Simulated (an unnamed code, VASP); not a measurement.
Rb3Sr in VASP and in the unnamed code

Contents of INCAR:

```
SYSTEM = Rb3Sr
  ALGO = Normal
  EDIFF = 1E-7
  ENCUT = 520
  GGA = PE
  ISIF = 2
  ISMEAR = 0
  LASPH = .True.
  LCHARG = .False.
  LREAL = .False.
  LWAVE = .False.
  NBANDS = 26
  NELM = 100
  PREC = Accurate
  SIGMA = 0.1
```

File KPOINTS:

```
k-points
0
Gamma
  10 10 10
  0 0 0
```

POSCAR

```
Rb3Sr
1.0
   -3.4302627988      3.4302627988      7.1780077332
    3.4302627988     -3.4302627988      7.1780077332
    3.4302627988      3.4302627988     -7.1780077332
Rb Sr
3 1
Direct
    0.7500000000      0.2500000000      0.5000000000
    0.2500000000      0.7500000000      0.5000000000
    0.5000000000      0.5000000000      0.0000000000
    0.0000000000      0.0000000000      0.0000000000
```

Input for the unnamed code:

```yaml
crystal:
  lattice:
    - [-3.4302627988, 3.4302627988, 7.1780077332]
    - [3.4302627988, -3.4302627988, 7.1780077332]
    - [3.4302627988, 3.4302627988, -7.1780077332]
  atoms:
    - { symbol: Rb, position: [0.75, 0.25, 0.5] }
    - { symbol: Rb, position: [0.25, 0.75, 0.5] }
    - { symbol: Rb, position: [0.5, 0.5, 0.0] }
    - { symbol: Sr, position: [0.0, 0.0, 0.0] }
basis:
  ecutwfc: 420
kpoints:
  mp_grid: { grid: [10, 10, 10] }
hamiltonian:
  xc: pbe
scf:
  occupations: { method: gaussian, width: 0.1 }
output:
  forces: true
  stress: true
  eigenvalues: true
```

Alike in both runs: task single point; functional PBE; k mesh 10 × 10 × 10; occupations gaussian, width 0.1 eV; no spin polarisation.

```csv
,VASP,unnamed code
version,VASP 6.6.1,unnamed code
potentials or method,"VASP PAW PBE potentials, release 64 (Rb_sv, Sr_sv), cutoff 520 eV","scalar-relativistic, plane waves, PAW"
valence electrons in the cell,37,37
```

```csv
,VASP,unnamed code,unnamed code less VASP
gap on the k mesh at the Fermi level (eV),none,none,-
pressure (GPa),-0.2,-0.2,0.00
```

A gap of «none» marks a metal or a gap that the smearing closes.

Time and hardware:

- unnamed code: 88 s of wall time on 1 thread (processor not recorded), started by `dft run input.yaml --threads 1 --pin off --max-ram 1331MiB --backend cpu --events-out ev --progress --plain --runs-dir out`.

Each time is that of a single run on a shared host, so it is rough. A run may also have computed things that aren't shown. The unnamed code was a development build.
